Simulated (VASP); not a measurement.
# SmS (Fm-3m) in VASP: a series of runs

The runs below take SmS through single point, with r2SCAN+rVV10, r2SCAN.

Everything below comes from runs of VASP 6.6.1. Logs are shortened: lines on timing, memory, paths and dates and some standing lists are left out, and cuts for length are marked.

### 1 The cell of the first run

Symmetry: Fm-3m, No. 225, cubic system. The conventional cell has a = 5.804 Å, b = 5.804 Å, c = 5.804 Å, α = 90.00°, β = 90.00°, γ = 90.00°. Sm (site symmetry m-3m) has 6 S at 2.90 Å within 3.8 Å. Within 3.8 Å of S (site symmetry m-3m) lie 6 Sm at 2.90 Å.

### 2 Single point, r2SCAN+rVV10, collinear spin, ferromagnetic start

POSCAR

```
SmS
1.0
    0.0000000000      2.9020947341      2.9020947341
    2.9020947341      0.0000000000      2.9020947341
    2.9020947341      2.9020947341      0.0000000000
Sm S
1 1
Direct
    0.5000000000      0.5000000000      0.5000000000
    0.0000000000      0.0000000000      0.0000000000
```

INCAR.step1

```
SYSTEM = SmS
PREC = Accurate
ENCUT = 520
ISMEAR = 0
SIGMA = 0.1
LREAL = .False.
LASPH = .True.
NELM = 150
ISPIN = 2
MAGMOM = 5 0
LMAXMIX = 6
NBANDS = 22
GGA = PE
ALGO = Normal
EDIFF = 1E-4
LWAVE = .True.
LCHARG = .False.
```

INCAR.step2

```
SYSTEM = SmS
PREC = Accurate
ENCUT = 520
EDIFF = 1E-7
ISMEAR = 0
SIGMA = 0.1
LREAL = .False.
LASPH = .True.
NELM = 150
ALGO = Normal
ISIF = 2
LWAVE = .False.
LCHARG = .True.
ISPIN = 2
MAGMOM = 5 0
LORBIT = 11
LMAXMIX = 6
METAGGA = R2SCAN
LMIXTAU = .True.
LUSE_VDW = .True.
IVDW_NL = 2
BPARAM = 11.95
CPARAM = 0.0093
LELF = .True.
LVHAR = .True.
NBANDS = 22
ISTART = 1
```

KPOINTS

```
regular mesh
0
Gamma
  10 10 10
  0 0 0
```

Potentials or basis: VASP PAW PBE potentials, release 64 (Sm, S).

Launch:

```bash
> cat potpaw_PBE.64/Sm/POTCAR potpaw_PBE.64/S/POTCAR > POTCAR
> cp INCAR.step1 INCAR
> mpirun -np 1 vasp_std > vasp.out
> cp INCAR.step2 INCAR
> mpirun -np 1 vasp_std > vasp.out
```

OUTCAR:

```text
SYSTEM = SmS
   PREC = Accurate
   ENCUT = 520
   EDIFF = 1E-7
   ISMEAR = 0
   LREAL = .False.
   LASPH = .True.
   NELM = 150
   ISIF = 2
   ISPIN = 2
   LORBIT = 11
   METAGGA = R2SCAN
   IVDW_NL = 2
   BPARAM = 11.95
   ISTART = 1

 ion  position               nearest neighbor table
   1  0.500  0.500  0.500-   2 2.90   2 2.90   2 2.90   2 2.90   2 2.90   2 2.90
   2  0.000  0.000  0.000-   1 2.90   1 2.90   1 2.90   1 2.90   1 2.90   1 2.90

  LATTYP: Found a face centered cubic cell.
 ALAT       =     5.8041894682

  Lattice vectors:

 A1 = (   0.0000000000,   2.9020947341,   2.9020947341)
 A2 = (   2.9020947341,   0.0000000000,   2.9020947341)
 A3 = (   2.9020947341,   2.9020947341,   0.0000000000)

Analysis of symmetry for initial positions (statically):
=====================================================================
 Subroutine PRICEL returns:
 Original cell was already a primitive cell.

 Routine SETGRP: Setting up the symmetry group for a
 face centered cubic supercell.

 Subroutine GETGRP returns: Found 48 space group operations
 (whereof 48 operations were pure point group operations)
 out of a pool of 48 trial point group operations.

The static configuration has the point symmetry O_h .

Analysis of symmetry for dynamics (positions and initial velocities):
=====================================================================
 Subroutine PRICEL returns:
 Original cell was already a primitive cell.

 Routine SETGRP: Setting up the symmetry group for a
 face centered cubic supercell.

 Subroutine GETGRP returns: Found 48 space group operations
 (whereof 48 operations were pure point group operations)
 out of a pool of 48 trial point group operations.

The dynamic configuration has the point symmetry O_h .

Analysis of structural, dynamic, and magnetic symmetry:
=====================================================================
 Subroutine PRICEL returns:
 Original cell was already a primitive cell.

 Routine SETGRP: Setting up the symmetry group for a
 face centered cubic supercell.

 Subroutine GETGRP returns: Found 48 space group operations
 (whereof 48 operations were pure point group operations)
 out of a pool of 48 trial point group operations.

The overall configuration has the point symmetry O_h .

 Subroutine INISYM returns: Found 48 space group operations
 (whereof 48 operations are pure point group operations),
 and found     1 'primitive' translations

----------------------------------------------------------------------------------------

                                     Primitive cell

  volume of cell :      48.8838

  direct lattice vectors                    reciprocal lattice vectors
     0.000000000  2.902094734  2.902094734    -0.172289345  0.172289345  0.172289345
     2.902094734  0.000000000  2.902094734     0.172289345 -0.172289345  0.172289345
     2.902094734  2.902094734  0.000000000     0.172289345  0.172289345 -0.172289345

  length of vectors
     4.104181732  4.104181732  4.104181732     0.298413899  0.298413899  0.298413899

  position of ions in fractional coordinates (direct lattice)
     0.500000000  0.500000000  0.500000000
     0.000000000  0.000000000  0.000000000

  ion indices of the primitive-cell ions
   primitive index   ion index
                 1           1
                 2           2

----------------------------------------------------------------------------------------

 KPOINTS: regular mesh

Automatic generation of k-mesh.
 Grid dimensions read from file:
 generate k-points for:   10   10   10

 Generating k-lattice:

  Cartesian coordinates                     Fractional coordinates (reciprocal lattice)
    -0.017228934  0.017228934  0.017228934     0.100000000  0.000000000  0.000000000
     0.017228934 -0.017228934  0.017228934     0.000000000  0.100000000  0.000000000
     0.017228934  0.017228934 -0.017228934     0.000000000  0.000000000  0.100000000

  Length of vectors
     0.029841390  0.029841390  0.029841390

  Shift w.r.t. Gamma in fractional coordinates (k-lattice)
     0.000000000  0.000000000  0.000000000

 Subroutine IBZKPT returns following result:
 ===========================================

 Found     47 irreducible k-points:

 Following reciprocal coordinates:
            Coordinates               Weight
  0.000000  0.000000  0.000000      1.000000
  0.100000  0.000000  0.000000      8.000000
  0.200000  0.000000  0.000000      8.000000
  0.300000  0.000000  0.000000      8.000000
  0.400000  0.000000  0.000000      8.000000
  0.500000  0.000000  0.000000      4.000000
[... 16 lines left out ...]
  0.300000  0.300000  0.000000      6.000000
  0.400000  0.300000  0.000000     24.000000
 [... further k-points ...]
   k-points           NKPTS =     47   k-points in BZ     NKDIM =     47   number of bands    NBANDS=     22
   number of dos      NEDOS =    301   number of ions     NIONS =      2
   total plane-waves  NPLWV =  32768
   dimension x,y,z NGX =    32 NGY =   32 NGZ =   32
   dimension x,y,z NGXF=    64 NGYF=   64 NGZF=   64
   ions per type =               1   1
   NGX,Y,Z   is equivalent  to a cutoff of  12.96, 12.96, 12.96 a.u.
   NGXF,Y,Z  is equivalent  to a cutoff of  25.92, 25.92, 25.92 a.u.
 SYSTEM =  SmS
   PREC   = accura    normal or accurate (medium, high low for compatibility)
   ISTART =      1    job   : 0-new  1-cont  2-samecut
   ICHARG =      0    charge: 1-file 2-atom 10-const
   ISPIN  =      2    spin polarized calculation?
   LNONCOLLINEAR =      F non collinear calculations
   LSORBIT =      F    spin-orbit coupling
   LASPH  =      T    aspherical Exc in radial PAW
   ENCUT  =  520.0 eV  38.22 Ry    6.18 a.u.   7.63  7.63  7.63*2*pi/ulx,y,z
   NELM   =    150;   NELMIN=  2; NELMDL=  0     # of ELM steps
   EDIFF  = 0.1E-06   stopping-criterion for ELM
   LREAL  =      F    real-space projection
   EDIFFG = 0.1E-05   stopping-criterion for IOM
   NSW    =      0    number of steps for IOM
   IBRION =     -1    ionic relax: 0-MD 1-quasi-New 2-CG
   NFREE  =      0    steps in history (QN), initial steepest desc. (CG)
   ISIF   =      2    stress and relaxation
   ISYM   =      2    0-nonsym 1-usesym 2-fastsym
   POTIM  = 0.5000    time-step for ionic-motion
   TEBEG  =    0.0;   TEEND  =   0.0 temperature during run
   PSTRESS=    0.0 pullay stress
   NELECT =      22.0000    total number of electrons
   NUPDOWN=      -1.0000    fix difference up-down
   EMIN   =  10.00;   EMAX   =-10.00  energy-range for DOS
   EFERMI =   0.00;   METHOD = LEGACY
   ISMEAR =     0;   SIGMA  =   0.10  broadening in eV -4-tet -1-fermi 0-gaus
   EFERMI_NEDOS =   21; number of points for ismear=-14 and -15
   IALGO  =     38    algorithm
   IMIX   =      4    mixing-type and parameters
     AMIX     =   0.40;   BMIX     =  1.00
     AMIX_MAG =   1.60;   BMIX_MAG =  1.00
  volume/ion in A,a.u.               =      24.44       164.94
  Fermi-wavevector in a.u.,A,eV,Ry     =   1.254568  2.370789 21.414759  1.573940
  Thomas-Fermi vector in A             =   2.388366
   LORBIT       =     11    0 simple, 1 ext, 2 COOP (PROOUT), +10 PAW based schemes
   METAGGA = R2SCAN    functional components
   LHFCALC =     F    Hartree Fock is set to
   AEXX    =    0.0000 exact exchange contribution
   IVDW_NL    =     2    kernel type
   BPARAM     =11.9500
   IVDW    =     0    specifies the selected vdW correction
   LEPSILON=     F    determine dielectric tensor
   LRPA    =     F    only Hartree local field effects (RPA)
 spin polarized calculation
 Gauss-broadening in eV      SIGMA  =   0.10
  energy-cutoff  :      520.00
  volume of cell :       48.88
 maximum number of plane-waves:      1363
   NGX = 15   NGY = 15   NGZ = 15

 number of electron      22.0000000 magnetization       5.8633859

 Free energy of the ion-electron system (eV)
  ---------------------------------------------------
  ext. energy  EPLUGINS =         0.00000000
  ---------------------------------------------------
  free energy    TOTEN  =       -49.15355703 eV

  energy without entropy =      -49.14296996  energy(sigma->0) =      -49.14826349

 E-fermi :   5.0751     XC(G=0): -10.6068

 val. band max:        5.0675954313   @ k =   0.2000   0.1000   0.0000
 cond. band min:       5.0840266000   @ k =   0.5000   0.4000   0.0000
 fundamental gap:      0.0164311687
 Fermi energy:         5.0750524357

 spin component 1

 k-point     1 :       0.0000    0.0000    0.0000
  band No.  band energies     occupation
      1     -36.5593      1.00000
      2     -15.5053      1.00000
      3     -15.5050      1.00000
      4     -15.5050      1.00000
      5      -9.4831      1.00000
      6       1.8285      1.00000
[... 14 lines left out ...]
     21       6.8305      0.00000
     22      12.9399      0.00000
[... 552 lines left out ...]
  band No.  band energies     occupation
      1     -36.5331      1.00000
      2     -15.8334      1.00000
      3     -15.6239      1.00000
      4     -15.6103      1.00000
      5      -8.9230      1.00000
      6       0.0729      1.00000
[... 14 lines left out ...]
     21      11.7774      0.00000
     22      12.7627      0.00000

 [... further k-points ...]

 spin component 2

 k-point     1 :       0.0000    0.0000    0.0000
  band No.  band energies     occupation
      1     -33.5426      1.00000
      2     -13.3445      1.00000
      3     -13.3445      1.00000
      4     -13.3445      1.00000
      5      -9.4600      1.00000
      6       1.9912      1.00000
[... 14 lines left out ...]
     21      10.2988      0.00000
     22      13.8572      0.00000
[... 552 lines left out ...]
  band No.  band energies     occupation
      1     -33.5056      1.00000
      2     -13.8165      1.00000
      3     -13.5020      1.00000
      4     -13.4827      1.00000
      5      -8.8841      1.00000
      6       0.3714      1.00000
[... 14 lines left out ...]
     21      12.8252      0.00000
     22      13.6921      0.00000

 [... further k-points ...]

------------------------ aborting loop because EDIFF is reached ----------------------------------------

  FORCE on cell =-STRESS in cart. coord.  units (eV):
  Direction    XX          YY          ZZ          XY          YZ          ZX
  --------------------------------------------------------------------------------------
  -------------------------------------------------------------------------------------
  Total       -0.1129781     -0.1129781     -0.1129781     -0.0000000      0.0000000     -0.0000000
  in kB       -3.7028825     -3.7028825     -3.7028825     -0.0000000      0.0000000     -0.0000000
  external PRESSURE =      -3.7028825 kB  Pullay stress =       0.0000000 kB

 VOLUME and BASIS-vectors are now :
 -----------------------------------------------------------------------------
  energy-cutoff  :      520.00
  volume of cell :       48.88
      direct lattice vectors                 reciprocal lattice vectors
     0.000000000  2.902094734  2.902094734    -0.172289345  0.172289345  0.172289345
     2.902094734  0.000000000  2.902094734     0.172289345 -0.172289345  0.172289345
     2.902094734  2.902094734  0.000000000     0.172289345  0.172289345 -0.172289345

 POSITION                                       TOTAL-FORCE (eV/Angst)
 -----------------------------------------------------------------------------------
      2.90209      2.90209      2.90209        -0.000000     -0.000000      0.000000
      0.00000      0.00000      0.00000         0.000000      0.000000     -0.000000
 -----------------------------------------------------------------------------------
    total drift:                               -0.000000     -0.000000      0.000000

  FREE ENERGIE OF THE ION-ELECTRON SYSTEM (eV)
  ---------------------------------------------------
  free  energy   TOTEN  =       -49.1535570256 eV

  energy  without entropy=      -49.1429699593  energy(sigma->0) =      -49.14826349

 total charge

# of ion       s       p       d       f       tot
--------------------------------------------------
    1        2.036   5.723   0.372   5.546  13.676
    2        1.306   2.477   0.000   0.000   3.783
--------------------------------------------------
tot          3.342   8.200   0.372   5.546  17.460

 magnetization (x)

# of ion       s       p       d       f       tot
--------------------------------------------------
    1       -0.032  -0.160   0.103   5.507   5.417
    2       -0.010  -0.072   0.000   0.000  -0.082
--------------------------------------------------
tot         -0.042  -0.232   0.103   5.507   5.335
```

It took 7.4 min on 1 thread of Intel Xeon Platinum 8488C (Sapphire Rapids), shared host; peak memory 0.4 GiB.

Results:

- Free energy: -49.1536 eV
- Pressure: -0.4 GPa
- Net moment: 5.86 μB per cell
- Site moments: Sm +5.42; S -0.08 μB
- Valence electrons inside the program's atomic spheres: Sm 13.68; S 3.78

Caveat: the magnetic or orbital state may not be the lowest; the PAW data sets were made with another functional, which shifts forces and pressure a little; spin-orbit coupling is left out, which moves the levels of the heavy elements; semilocal functionals describe open f shells poorly, which spoils levels, moments and volumes. With open d or f shells a metallic result of r2SCAN can be an artefact of self-interaction; +U or a hybrid may open a gap.

### 3 Single point, r2SCAN, collinear spin, ferromagnetic start

This run uses another cell than the first one, of 24.94 Å³/atom.

POSCAR

```
SmS
1.0
    0.0000000000      2.9218100045      2.9218100045
    2.9218100045      0.0000000000      2.9218100045
    2.9218100045      2.9218100045      0.0000000000
Sm S
1 1
Direct
    0.5000000000      0.5000000000      0.5000000000
    0.0000000000      0.0000000000      0.0000000000
```

INCAR.step1

```
  ALGO = Normal
  EDIFF = 1E-4
  ENCUT = 520
  GGA = PE
  ISMEAR = 0
  ISPIN = 2
  LASPH = True
  LCHARG = False
  LMAXMIX = 6
  LREAL = False
  LWAVE = True
  MAGMOM = 5 0
  NBANDS = 22
  NELM = 150
  PREC = Accurate
  SIGMA = 0.1
```

INCAR.step2

```
  ALGO = Normal
  EDIFF = 1E-6
  ENCUT = 520
  ISIF = 2
  ISMEAR = 0
  ISPIN = 2
  ISTART = 1
  LASPH = True
  LCHARG = False
  LMAXMIX = 6
  LMIXTAU = True
  LORBIT = 11
  LREAL = False
  LWAVE = False
  MAGMOM = 5 0
  METAGGA = R2SCAN
  NBANDS = 22
  NELM = 150
  PREC = Accurate
  SIGMA = 0.1
```

KPOINTS

```
k-points
0
Gamma
  10 10 10
```

Potentials or basis: VASP PAW PBE potentials, release 64 (Sm, S).

Launch:

```bash
> cat potpaw_PBE.64/Sm/POTCAR potpaw_PBE.64/S/POTCAR > POTCAR
> cp INCAR.step1 INCAR
> mpirun -np 1 vasp_std > vasp.out
> cp INCAR.step2 INCAR
> mpirun -np 1 vasp_std > vasp.out
```

OUTCAR:

```text
EDIFF = 1E-6
   ENCUT = 520
   ISIF = 2
   ISMEAR = 0
   ISPIN = 2
   ISTART = 1
   LASPH = True
   LORBIT = 11
   LREAL = False
   METAGGA = R2SCAN
   NELM = 150
   PREC = Accurate

 ion  position               nearest neighbor table
   1  0.500  0.500  0.500-   2 2.92   2 2.92   2 2.92   2 2.92   2 2.92   2 2.92
   2  0.000  0.000  0.000-   1 2.92   1 2.92   1 2.92   1 2.92   1 2.92   1 2.92

  LATTYP: Found a face centered cubic cell.
 ALAT       =     5.8436200090

  Lattice vectors:

[... 1416 lines left out ...]

 VOLUME and BASIS-vectors are now :
 -----------------------------------------------------------------------------
  energy-cutoff  :      520.00
  volume of cell :       49.89
      direct lattice vectors                 reciprocal lattice vectors
     0.000000000  2.921810005  2.921810005    -0.171126801  0.171126801  0.171126801
     2.921810005  0.000000000  2.921810005     0.171126801 -0.171126801  0.171126801
     2.921810005  2.921810005  0.000000000     0.171126801  0.171126801 -0.171126801

 POSITION                                       TOTAL-FORCE (eV/Angst)
 -----------------------------------------------------------------------------------
      2.92181      2.92181      2.92181        -0.000000     -0.000000      0.000000
      0.00000      0.00000      0.00000         0.000000      0.000000     -0.000000
 -----------------------------------------------------------------------------------
    total drift:                               -0.000000     -0.000000      0.000000

  FREE ENERGIE OF THE ION-ELECTRON SYSTEM (eV)
  ---------------------------------------------------
  free  energy   TOTEN  =       -49.6998432519 eV

  energy  without entropy=      -49.6895767904  energy(sigma->0) =      -49.69471002

 total charge

# of ion       s       p       d       f       tot
--------------------------------------------------
    1        2.035   5.725   0.354   5.564  13.679
    2        1.306   2.477   0.000   0.000   3.783
--------------------------------------------------
tot          3.341   8.203   0.354   5.564  17.462

 magnetization (x)

# of ion       s       p       d       f       tot
--------------------------------------------------
    1       -0.033  -0.161   0.103   5.528   5.437
    2       -0.009  -0.072   0.000   0.000  -0.081
--------------------------------------------------
tot         -0.042  -0.232   0.103   5.528   5.356
```

Wall time 7 min (1 thread of Intel Xeon Platinum 8488C (Sapphire Rapids), shared host); peak memory 0.28 GiB.

What came out:

| Property | Result |
| --- | --- |
| Free energy | -49.6998 eV |
| Pressure | -0.5 GPa |
| Net moment | 5.89 μB per cell |
| Site moments | Sm +5.44; S -0.08 μB |
| Valence electrons inside the program's atomic spheres | Sm 13.68; S 3.78 |

Levels at points of the mesh, in eV from the Fermi level:
Spin up:
```
           k point  band 11  band 12  band 13  band 14  band 15  band 16  band 17  band 18
(0.00, 0.00, 0.00)    -1.08     0.21     0.21     0.21     0.59     0.87     0.87     0.87
(0.50, 0.00, 0.00)    -1.07    -0.33    -0.21    -0.21     0.75     3.32     3.39     3.76
(0.50, 0.50, 0.00)    -1.02    -1.02    -0.25    -0.05    -0.05     0.83     2.96     3.93
```
Spin down:
```tsv
k point	band 4	band 5	band 6	band 7	band 8	band 9	band 10	band 11	band 12	band 13
(0.00, 0.00, 0.00)	-18.48	-14.52	-3.12	-3.12	-3.12	1.60	1.60	1.60	2.17	2.74
(0.50, 0.00, 0.00)	-18.51	-13.29	-5.74	-4.40	-4.40	2.89	4.11	4.15	4.40	4.40
(0.50, 0.50, 0.00)	-18.65	-14.20	-4.15	-3.42	-3.42	-0.55	3.91	4.10	4.61	4.77
```

Caveat: the magnetic or orbital state may not be the lowest; the PAW data sets were made with another functional, which shifts forces and pressure a little; spin-orbit coupling is left out, which moves the levels of the heavy elements; semilocal functionals describe open f shells poorly, which spoils levels, moments and volumes.
